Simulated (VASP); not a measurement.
## Si: single point with BLYP+D3(BJ)

Crystal: Si.

```
Si
1.0
    -2.40117    2.40117    1.29709
     2.40117   -2.40117    1.29709
     2.40117    2.40117   -1.29709
Si
2
Direct
  0.50000 0.50000 0.00000
  0.25000 0.75000 0.50000
```

This isn't the form of Si at room conditions, which is diamond.

```yaml
Program: VASP 6.6.1
Task: single point
Functional: BLYP
Dispersion: D3(BJ)
Potentials_or_basis: VASP PAW PBE potentials, release 64 (Si)
Cutoff: 520 eV
k_mesh: 11 × 11 × 11
Occupations: fermi-dirac, width 0.05 eV
Spin: no spin polarisation
Dipole_correction: no
Further_INCAR_settings: ALGO = Normal; EDIFF = 1e-07; NBANDS = 11
```

```json
{"Pressure": "0.4 GPa", "Band gap on the k mesh": "none (metal or under the smearing width)", "Dispersion energy per atom": "-0.928 eV"}
```

Levels at points of the mesh, in eV from the Fermi level:
| k point | band 1 | band 2 | band 3 | band 4 | band 5 | band 6 | band 7 | band 8 |
| --- | --- | --- | --- | --- | --- | --- | --- | --- |
| (0.00, 0.00, 0.00) | -13.84 | -2.66 | -2.66 | -2.44 | 1.84 | 7.59 | 8.75 | 8.75 |

It took 51 s on 1 thread of Intel Xeon 8259CL, with other jobs on the host, peak memory 0.18 GiB.

Caveat: the PAW data sets were made with another functional, which shifts forces and pressure a little; pairwise dispersion overbinds metals, which lowers pressure and volume.
